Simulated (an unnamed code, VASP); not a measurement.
## TiS2 in two plane-wave programs

One calculation is typed for both programs; each brings its own data sets. How far apart do they land? The cell is taken from a series of runs on this material, whose earlier steps may have relaxed, scaled, displaced or heated it; both programs get it as it stands.

Main program and level: unnamed code; plane waves, with VASP 6.6.1 beside it; PBE.

## 1. The structure

It takes space group P-3m1 (No. 164, trigonal). Conventional cell: a = 3.416 Å, b = 3.416 Å, c = 6.573 Å, α = 90.00°, β = 90.00°, γ = 120.00°. Nearest to Ti lie 6 S at 2.43 Å. Nearest to S lie 3 Ti at 2.43 Å. Farther neighbours and most contacts between anions are not listed.

## 2. The unnamed code: relaxation of cell and atoms, PBE

The unnamed code runs on its default PAW (the set named soft_2) files.

The relaxed volume is the usual yardstick between codes: in a stiff, nearly cubic crystal its relative difference is about their pressure difference at one cell divided by the bulk modulus.

input.yaml

```yaml
crystal:
  lattice:
    - [3.4156849609, 0.0, 0.0]
    - [-1.7078424805, 2.9580699475, 0.0]
    - [0.0, 0.0, 6.5727051435]
  atoms:
    - { symbol: Ti, position: [0.0, 0.0, 0.0] }
    - { symbol: S, position: [0.3333333333, 0.6666666667, 0.2158291183] }
    - { symbol: S, position: [0.6666666667, 0.3333333333, 0.7841708817] }
kpoints:
  mp_grid: { grid: [15, 15, 6] }
hamiltonian:
  xc: pbe
scf:
  occupations: { method: gaussian, width: 0.1 }
output:
  forces: true
  stress: true
  eigenvalues: true
relax:
  adjacent_minimum: "off"
  f_tol: 0.005
  max_steps: 80
  cell: { stress_tol: 0.05 }
```

Command:

```bash
$ dft run input.yaml --threads 4 --pin off --max-ram 7168MiB --backend cpu --events-out ev --progress --plain --runs-dir out
```

Numbers of over 12 decimals in the logs are rounded to 6 here.

The program printed:

```text
Engine: dft, aarch64-unknown-linux-gnu
Pseudopotentials: kind: paw
Pseudopotential: Ti, paw, valence charge 12, recommended cutoff 420 eV (normal), Ti.paw
Pseudopotential: S, paw, valence charge 6, recommended cutoff 420 eV (normal), S.paw
Functional definition: PBE
  parameter kappa = 0.804
  parameter beta = 0.066725
  exchange = pbe_x(kappa = kappa, mu = beta*pi^2/3)
  correlation = pbe_c(beta = beta)
Crystal: 3 atoms, lattice volume = 66.410 Å³
Basis set: ecut = 420 eV, 1317 PW (Γ), exchange–correlation on 48×48×90 points (8 copies of the dense FFT grid, shifted against one another)
Bands: 16, of which v1, the nominal top of the filled ones, is band 12 counted from 1 (11 counted from 0)
Symmetry: 12 space group operations
Space group: P-3m1 (ITA 164), of the structure as read, at distance tolerance 4.0e-5 Å
k-points: 146 of 1350
Non-local potential: Ti, projectors of the file, l = 0: 3, l = 1: 2, l = 2: 3, l = 3: 1
Non-local potential: S, projectors of the file, l = 0: 2, l = 1: 2, l = 2: 2
PAW form: soft (Blöchl's): semilocal exchange-correlation on the pseudo side does not see the compensation charge
PAW one-centre angular grid: Ti, 590 points (default); XC on 64 Gauss nodes
PAW one-centre angular grid: S, 110 points (default); XC on 64 Gauss nodes
Initial density: superposition of atomic densities (neutral atoms: chi_scale 0, normalization atom), corrected by the library's trained network
Initial wavefunctions: pseudopotential atomic-orbital guess
Functional: x = pbe(κ = 0.804, μ = 0.219515), c = pbe(β = 0.066725)
SCF iter   1: F=—  HF=-4307.703914 eV  |F-HF|=—  |Δ(HF+E_count)|=         —  Δρ=3.58e-3  dr2=1.72e-2  ethr=1.77e-3  ⟨swp⟩=5.1  Hψ=12989  notcnv=0
preconditioner: auto → Kerker (q_TF=auto, 2.303 Å⁻¹)  [metal: Δε(μ)=0.050 eV  Ē_g=6.935 eV  σ=0.100 eV  W_gap=0.27  n_scr=10 (ndim 8)  ℏωp=18.2 eV  f_vac=0.126  D(μ)=0.26/eV (n_scr^D=0)]
SCF iter   2: F=—  HF=-4307.702600 eV  |F-HF|=—  |Δ(HF+E_count)|=   1.31e-3  Δρ=2.46e-3  dr2=4.68e-3  ethr=7.18e-5  ⟨swp⟩=2.1  Hψ=4128  notcnv=0
preconditioner: auto → none  [insulator: Δε(μ)=0.275 eV  Ē_g=6.866 eV  σ=0.100 eV  W_gap=0.60  n_scr=10 (ndim 8)  ℏωp=18.2 eV  f_vac=0.127  D(μ)=0.33/eV (n_scr^D=0)  ε∞_Penn≈8.0]
SCF iter   3: F=—  HF=-4307.702035 eV  |F-HF|=—  |Δ(HF+E_count)|=   5.65e-4  Δρ=6.98e-4  dr2=1.87e-4  ethr=1.95e-5  ⟨swp⟩=2.5  Hψ=2986  notcnv=0
SCF iter   4: F=—  HF=-4307.702213 eV  |F-HF|=—  |Δ(HF+E_count)|=   1.78e-4  Δρ=3.33e-4  dr2=1.52e-4  ethr=7.78e-7  ⟨swp⟩=2.9  Hψ=4115  notcnv=0
SCF iter   5: F=—  HF=-4307.702235 eV  |F-HF|=—  |Δ(HF+E_count)|=   2.23e-5  Δρ=8.14e-5  dr2=3.77e-6  ethr=6.31e-7  ⟨swp⟩=2.0  Hψ=2617  notcnv=0
SCF iter   6: F=—  HF=-4307.702185 eV  |F-HF|=—  |Δ(HF+E_count)|=   5.04e-5  Δρ=1.41e-5  dr2=6.60e-8  ethr=4.17e-10  ⟨swp⟩=4.1  Hψ=10245  notcnv=0
SCF iter   7: F=-4307.702185 eV  HF=-4307.702185 eV  |F-HF|=1.02e-9  |Δ(HF+E_count)|=   1.55e-7  Δρ=2.76e-6  dr2=4.90e-9  ethr=2.75e-10  ⟨swp⟩=2.7  Hψ=8352  notcnv=0
SCF 1 converged in 7 iterations: F = -4307.702185 eV  dr2 = 4.90e-9
  greatest PAW one-centre occupation: 0.999 electrons in one spin orbital (limit 2), on the Ti atom at site 0 (counted from 0), in its partial waves of l = 0
relax step   1: F+E_penalty+E_count = -4307.70218513 eV  Δ(F+E_penalty+E_count) = +0.000e0 eV  max|allowed force component| = 1.973e-3 eV/Å  Δτ_max = 0.0000 Å  P = +0.001 GPa  Ω = 66.410 Å³  (7 SCF iters, dr2 threshold 1.00e-7 eV, accepted)
Initial density: handed on by an earlier stage of this run
Initial wavefunctions: pseudopotential atomic-orbital guess (no wavefunctions were taken with the density)
iter 1 solved again at ethr=9.14e-8 eV; its pass at ethr=3.10e-3 eV (dr2=2.19e-5 eV) is discarded
SCF iter   1: F=—  HF=-4307.702242 eV  |F-HF|=—  |Δ(HF+E_count)|=         —  Δρ=3.22e-6  dr2=9.06e-9  ethr=9.14e-8  ⟨swp⟩=3.0  Hψ=19350  notcnv=0
preconditioner: auto → Kerker (q_TF=auto, 2.303 Å⁻¹)  [metal: Δε(μ)=0.006 eV  Ē_g=6.892 eV  σ=0.100 eV  W_gap=0.03  n_scr=10 (ndim 8)  ℏωp=18.2 eV  f_vac=0.125  D(μ)=0.31/eV (n_scr^D=0)]
SCF iter   2: F=—  HF=-4307.702185 eV  |F-HF|=—  |Δ(HF+E_count)|=   5.72e-5  Δρ=2.47e-6  dr2=4.97e-9  ethr=3.77e-11  ⟨swp⟩=3.0  Hψ=4814  notcnv=0
SCF iter   3: F=—  HF=-4307.702185 eV  |F-HF|=—  |Δ(HF+E_count)|=  2.56e-10  Δρ=1.21e-6  dr2=3.84e-10  ethr=2.07e-11  ⟨swp⟩=2.0  Hψ=2576  notcnv=0
SCF iter   4: F=—  HF=-4307.702185 eV  |F-HF|=—  |Δ(HF+E_count)|=  6.84e-10  Δρ=3.36e-7  dr2=7.13e-11  ethr=1.60e-12  ⟨swp⟩=2.0  Hψ=3353  notcnv=0
SCF iter   5: F=-4307.702185 eV  HF=-4307.702185 eV  |F-HF|=8.19e-12  |Δ(HF+E_count)|=  1.02e-10  Δρ=1.55e-7  dr2=2.23e-11  ethr=1.00e-12  ⟨swp⟩=6.2  Hψ=10433  notcnv=0
SCF 2 converged in 5 iterations: F = -4307.702185 eV  dr2 = 2.23e-11
relax step   2: F+E_penalty+E_count = -4307.70218513 eV  Δ(F+E_penalty+E_count) = -3.297e-9 eV  max|allowed force component| = 1.984e-3 eV/Å  Δτ_max = 0.0000 Å  P = +0.001 GPa  Ω = 66.410 Å³  stress off target by 1.97e-2 GPa  SCF on the basis re-selected at this cell (its energy is not comparable with the rows above)  (5 SCF iters)
basis re-selected at this cell: Δ(F+E_penalty+E_count) = -3.297e-9 eV, ΔP = +0.000 GPa vs the last step (what re-selecting the basis moved, of the pressure what is left beyond the Pulay correction that the steps carried, after the strain that the cell walked since its last selection, with what the two solves' SCF thresholds leave and, on support functions, any second-order correction that the steps lacked; it is no m [...]
SCF converged after 5 iterations
Free energy (F): -4307.702185 eV
Harris-Foulkes:  -4307.702185 eV  (|F-HF|=8.19e-12)
Internal energy: -4307.700647 eV  (E = F + TS)
E sigma→0 (E₀):  -4307.701416 eV
Entropy (-TS):   -0.001538 eV (-0.513 meV/atom)
Fermi energy:    5.949411 eV
--- Per-component energies (eV) ---
  E_band       = -259.034316
  E_kinetic    = 484.637841
  E_local      = -2042.793503  (includes V_loc(G=0)·N_el)
  E_nonlocal   = 62.595157
  E_hartree    = 856.139652
  E_xc         = -292.165052
  E_vxc        = -297.377163  (∫ρ·V_xc dr)
  E_paw        = -2246.711124  (= ΣΔE_a)
  E_vpaw       = -178.375912  (= ΣTr[D̂ρ^β])
  E_aug_tail   = 0.000130  (compensation charges beyond the density's cutoff)
  E_ewald      = -1129.403750
  E_smearing   = -0.001538  (= −TS)
  E_closure    = 0.000000  (closes the sum)
  Σ components = -4307.702185   (vs F -4307.702185, Δ=0.00e0)
--- Forces (eV/Å), atoms counted from 1 ---
  atom   1  Ti     0.00000000     0.00000000     0.00000000
  atom   2  S     -0.00000000     0.00000000     0.00198363
  atom   3  S     -0.00000000     0.00000000    -0.00198363
  max |Σ_I F_I| component: 4.63e-17 eV/Å
--- Stress (GPa, compression-positive) ---
       -0.008122      -0.000000       0.000000
       -0.000000      -0.008122       0.000000
        0.000000       0.000000       0.019685
  P = ⅓ Tr σ = 0.0011 GPa (0.011 kbar)
--- Band table (eV; the first three rows and the last of 146) ---
  k-point 0: bands = [... 8 lower, 3.1803, 5.0976, 5.9717, 5.9717, 6.3993, 6.3993, 6.8902, 9.5371]
  k-point 1: bands = [... 8 lower, 3.1816, 4.8283, 5.9656, 5.9656, 6.3987, 6.3987, 7.0107, 9.5496]
  k-point 2: bands = [... 8 lower, 3.1843, 4.3300, 5.9533, 5.9533, 6.3975, 6.3975, 7.1809, 9.5747]
  k-point 145: bands = [... 8 lower, 1.9820, 3.2495, 3.6141, 3.6141, 7.0702, 7.4977, 7.4977, 9.2908]
--- Relaxed structure (1 steps of the walk, 1 accepted, 1 SCFs on fresh bases) ---
  F+E_penalty+E_count = -4307.70218513 eV   max|allowed force component| = 1.984e-3 eV/Å   (the final SCF, on the basis selected at the relaxed cell)
  cell:  # Å, volume = 66.4095 Å³
    - [3.415685, 2.8867518118846798e-11, 0.0]
    - [-1.707842, 2.958070, 0.0]
    - [0.0, 0.0, 6.5727051435]
  atoms:
    - { symbol: Ti, position: [0.0, 0.0, 0.0] }
    - { symbol: S, position: [0.333333, 0.666667, 0.2158291183] }
    - { symbol: S, position: [0.666667, 0.333333, 0.784171] }
```

Wall time 4.7 s (4 threads of Arm Neoverse V2, shared host); peak memory 0.46 GiB.

## 3. VASP: relaxation of cell and atoms, PBE

The same cell, functional, mesh and smearing now go to VASP, with its own data sets.

Lines of VASP's logs that name or quote its potential files are left out.

INCAR

```
SYSTEM = TiS2
PREC = Accurate
ENCUT = 500
EDIFF = 1E-07
NELM = 120
ISMEAR = 0
SIGMA = 0.1
LREAL = .FALSE.
ALGO = Normal
GGA = PE
NBANDS = 18
LASPH = .TRUE.
LORBIT = 11
LWAVE = .FALSE.
LCHARG = .FALSE.
ISIF = 3
IBRION = 2
NSW = 80
EDIFFG = -0.005
GGA_COMPAT = .FALSE.
NELMIN = 4
KPAR = 2
```

POSCAR

```
TiS2
1.0
    3.4156850000      0.0000000000      0.0000000000
   -1.7078420000      2.9580700000      0.0000000000
    0.0000000000      0.0000000000      6.5727050000
Ti S
1 2
Direct
    0.0000000000      0.0000000000      0.0000000000
    0.3333332921      0.6666667794      0.2158290993
    0.6666664151      0.3333332206      0.7841709007
```

KPOINTS

```
Automatic mesh
0
Gamma
15 15 6
0 0 0
```

Potentials, in the order of the species: Ti_sv and S (PBE family, release 64).

Command:

```bash
$ mpirun -np 2 vasp_std
```

The program printed:

```text
[banner, memory and clock lines left out]
running    2 mpi-ranks, on    1 nodes
 distrk:  each k-point on    1 cores,    2 groups
 distr:  one band on    1 cores,    1 groups

 POSCAR found type information on POSCAR TiS
 POSCAR found :  2 types and       3 ions
 LDA part: xc-table for (Slater+PW92), standard interpolation
 POSCAR, INCAR and KPOINTS ok, starting setup
 FFT: planning ... GRIDC
 FFT: planning ... GRID_SOFT
 FFT: planning ... GRID
 WAVECAR not read
 entering main loop
       N       E                     dE             d eps       ncg     rms          rms(c)
DAV:   1     0.205987850242E+03    0.20599E+03   -0.11397E+04  5256   0.126E+03
DAV:   2    -0.248567221909E+01   -0.20847E+03   -0.20268E+03  5774   0.332E+02
DAV:   3    -0.230772566005E+02   -0.20592E+02   -0.20193E+02  7708   0.102E+02
DAV:   4    -0.238378729435E+02   -0.76062E+00   -0.75957E+00  7138   0.186E+01
DAV:   5    -0.238657146993E+02   -0.27842E-01   -0.27835E-01  7904   0.318E+00    0.144E+01
DAV:   6    -0.209853752074E+02    0.28803E+01   -0.29712E+01  6488   0.468E+01    0.110E+01
DAV:   7    -0.202526833998E+02    0.73269E+00   -0.15987E+01  6232   0.303E+01    0.601E+00
DAV:   8    -0.200528353012E+02    0.19985E+00   -0.34254E+00  5644   0.154E+01    0.302E+00
DAV:   9    -0.199676379540E+02    0.85197E-01   -0.51593E-01  6084   0.572E+00    0.748E-01
DAV:  10    -0.199660574148E+02    0.15805E-02   -0.29528E-02  6584   0.139E+00    0.438E-01
DAV:  11    -0.199701994838E+02   -0.41421E-02   -0.23486E-02  7580   0.114E+00    0.516E-01
DAV:  12    -0.199661939460E+02    0.40055E-02   -0.18235E-02  7186   0.996E-01    0.104E-01
DAV:  13    -0.199663984070E+02   -0.20446E-03   -0.57594E-04  5744   0.190E-01    0.985E-02
DAV:  14    -0.199662487822E+02    0.14962E-03   -0.61541E-04  7502   0.187E-01    0.219E-02
DAV:  15    -0.199662493514E+02   -0.56922E-06   -0.28797E-05  5760   0.336E-02    0.191E-02
DAV:  16    -0.199662492262E+02    0.12525E-06   -0.57568E-06  5848   0.133E-02    0.680E-03
DAV:  17    -0.199662491452E+02    0.80950E-07   -0.12692E-06  7630   0.641E-03    0.531E-03
DAV:  18    -0.199662492421E+02   -0.96862E-07   -0.22630E-07  4660   0.307E-03
   1 F= -.19966249E+02 E0= -.19965466E+02  d E =-.199662E+02
[...]
2 F= -.19966282E+02 E0= -.19965486E+02  d E =-.323849E-04
[...]
3 F= -.19966282E+02 E0= -.19965485E+02  d E =-.325008E-04
[...]
4 F= -.19966295E+02 E0= -.19965489E+02  d E =-.134920E-04
 trial-energy change:   -0.000013  1 .order   -0.000015   -0.000037    0.000008
 step:   0.8160(harm=  0.8388)  dis= 0.00086  next Energy=   -19.966296 (dE=-0.143E-04)
 bond charge predicted
       N       E                     dE             d eps       ncg     rms          rms(c)
DAV:   1    -0.199662966510E+02   -0.14509E-05   -0.12423E-04  5294   0.998E-02    0.719E-03
DAV:   2    -0.199662965532E+02    0.97762E-07   -0.10364E-05  5632   0.202E-02    0.506E-03
DAV:   3    -0.199662963256E+02    0.22769E-06   -0.25662E-06  6386   0.133E-02    0.361E-03
DAV:   4    -0.199662962119E+02    0.11362E-06   -0.48870E-07  4510   0.552E-03    0.141E-03
DAV:   5    -0.199662962027E+02    0.92032E-08   -0.75832E-08  2858   0.257E-03
   5 F= -.19966296E+02 E0= -.19965492E+02  d E =-.144598E-04
 curvature:  -0.69 expect dE=-0.326E-05 dE for cont linesearch -0.716E-08
 trial: gam= 0.05244 g(F)=  0.132E-05 g(S)=  0.343E-05 ort = 0.795E-06 (trialstep = 0.982E+00)
 search vector abs. value=  0.500E-05
 reached required accuracy - stopping structural energy minimisation
```

Hardware: 2 MPI ranks of Intel Xeon Platinum 8488C (Sapphire Rapids), shared host.

Parts of OUTCAR (step 3):

```text
ion  position               nearest neighbor table
   1  0.000  0.000  0.000-   3 2.43   2 2.43   2 2.43   3 2.43   2 2.43   3 2.43
   2  0.333  0.667  0.216-   1 2.43   1 2.43   1 2.43
   3  0.667  0.333  0.784-   1 2.43   1 2.43   1 2.43

  LATTYP: Found a hexagonal cell.
 ALAT       =     3.4156850000
 C/A-ratio  =     1.9242714126

 Subroutine GETGRP returns: Found 12 space group operations
 (whereof 12 operations were pure point group operations)

The static configuration has the point symmetry D_3d.

 Found    146 irreducible k-points:

   k-points           NKPTS =    146   k-points in BZ     NKDIM =    146   number of bands    NBANDS=     18

   dimension x,y,z NGX =    28 NGY =   28 NGZ =   48
   dimension x,y,z NGXF=    56 NGYF=   56 NGZF=   96

   ENCUT  =  500.0 eV  36.75 Ry    6.06 a.u.   6.23  6.23 11.98*2*pi/ulx,y,z

   NELECT =      24.0000    total number of electrons

 k-points in reciprocal lattice and weights: Automatic mesh
   0.00000000  0.00000000  0.00000000       0.001
   0.06666667  0.00000000  0.00000000       0.004
   0.13333333  0.00000000  0.00000000       0.004
   0.20000000 -0.00000000  0.00000000       0.004
   0.26666667  0.00000000  0.00000000       0.004
   0.33333333  0.00000000  0.00000000       0.004
   0.40000000  0.00000000  0.00000000       0.004
   0.46666667  0.00000000  0.00000000       0.004
   0.06666667  0.06666667  0.00000000       0.004
[...]
0.33333333  0.26666667  0.50000000       0.009
   0.33333333  0.33333333  0.50000000       0.001

 average (electrostatic) potential at core
       1 -77.9159       2 -87.2001       3 -87.2001

 E-fermi :   3.9132

 k-point     1 :       0.0000    0.0000    0.0000
  band No.  band energies     occupation
    ...
      8       1.1615      2.00000
      9       1.1615      2.00000
     10       3.0585      2.00000
     11       3.9477      0.62576
     12       3.9477      0.62574
     13       4.3694      0.00000
     14       4.3694      0.00000
     15       4.8467      0.00000
     16       7.5001      0.00000
     17       7.5001      0.00000
    ...

 k-point     2 :       0.0667    0.0000    0.0000
  band No.  band energies     occupation
    ...
      8       1.0221      2.00000
      9       1.1803      2.00000
     10       3.1513      2.00000
     11       3.4477      2.00000
     12       3.6525      1.99977
     13       4.5149      0.00000
     14       4.6533      0.00000
     15       4.9540      0.00000
     16       7.3225      0.00000
     17       7.4584      0.00000
    ...

 k-point     3 :       0.1333    0.0000    0.0000
  band No.  band energies     occupation
    ...
      8       0.7089      2.00000
      9       1.2292      2.00000
     10       2.5946      2.00000
     11       3.2489      2.00000
     12       3.2859      2.00000
     13       4.5046      0.00000
     14       5.0149      0.00000
     15       5.1838      0.00000
     16       7.0193      0.00000
     17       7.3706      0.00000
    ...

  Total        0.0048000      0.0048000     -0.0129415      0.0000000      0.0000000      0.0000000
  in kB        0.1159834      0.1159834     -0.3127077      0.0000000      0.0000000      0.0000000
  external PRESSURE =      -0.0269136 kB  Pullay stress =       0.0000000 kB

  energy-cutoff  :      500.00
  volume of cell :       66.31
      direct lattice vectors                 reciprocal lattice vectors
     3.412528196 -0.000000001 -0.000000000     0.293037872  0.169185444 -0.000000000
    -1.706263599  2.955336128  0.000000000     0.000000000  0.338370986 -0.000000000
    -0.000000000  0.000000000  6.574680824     0.000000000 -0.000000000  0.152098638

 POSITION                                       TOTAL-FORCE (eV/Angst)
 -----------------------------------------------------------------------------------
     -0.00000      0.00000      0.00000         0.000000     -0.000000      0.000000
     -0.00000      1.97022      1.42036        -0.000000      0.000000      0.003696
      1.70626      0.98511      5.15433         0.000000     -0.000000     -0.003696
 -----------------------------------------------------------------------------------
    total drift:                                0.000495     -0.000000     -0.000000

  FREE ENERGIE OF THE ION-ELECTRON SYSTEM (eV)
  ---------------------------------------------------
  free  energy   TOTEN  =       -19.9662962027 eV

  energy  without entropy=      -19.9646877006  energy(sigma->0) =      -19.96549195

 reached required accuracy - stopping structural energy minimisation

 total charge
# of ion       s       p       d       tot
------------------------------------------
    1        2.189   6.192   1.787  10.167
    2        1.355   2.376   0.000   3.731
    3        1.355   2.376   0.000   3.731
--------------------------------------------------
tot          4.898  10.944   1.787  17.629

[... 3 further parts left out ...]
```

CONTCAR:

```
TiS2
   1.00000000000000
     3.4125281960216691   -0.0000000005336498   -0.0000000000000000
    -1.7062635989350932    2.9553361277750416    0.0000000000000000
    -0.0000000000000000    0.0000000000000000    6.5746808238823498
  Ti              S
     1     2
Direct
     0.0000000000000000    0.0000000000000000    0.0000000000000000
     0.3333332921000007    0.6666667794000034    0.2160341617597528
     0.6666664151000035    0.3333332205999966    0.7839658382402472
```

This run has no spin polarisation, so a moment on Ti, if there is one, isn't seen.

## 4. Side by side

Known differences besides the potentials themselves: the cutoff is 420 eV in the unnamed code and 500 eV in VASP; the unnamed code adds a Pulay correction to the stress that steers its cell, VASP none. Total energies have different zeros and are not compared.

The two programs side by side:

| quantity | unnamed code | VASP | difference |
| --- | --- | --- | --- |
| volume (Å³) | 66.41 | 66.31 | +0.15 % |
| edge a after relaxation, in the typed setting (Å) | 3.416 | 3.413 | +0.09 % |
| edge c after relaxation, in the typed setting (Å) | 6.573 | 6.575 | -0.03 % |

## 5. What came out

| Quantity | Value |
| --- | --- |
| difference in volume (relaxation of cell and atoms, PBE) | 0.15 % |

What this shows: The difference in volume is 0.15 % (relaxation of cell and atoms, PBE), within the 1.2 % picked in this series as the mark of a large difference, as far as the stopping tolerances let one tell. Such differences can come from data sets, numerical settings and the points named under the comparisons, not from the functional's error against experiment.

[Lines on the potential files, build, host, timing and source positions are cut from VASP's logs without a mark.]

[Logs are printed without paths, hosts, clocks, repeated set-up lines and the standing remarks that a program may print on its own settings, such as how far it seeks lower states.]

[Hosts, paths, dates, database ids (printed as entryN), source tags and the programs' standing remarks are cut or masked in the printed files.]

[VASP runs that did not converge can be left out without a line of their own.]
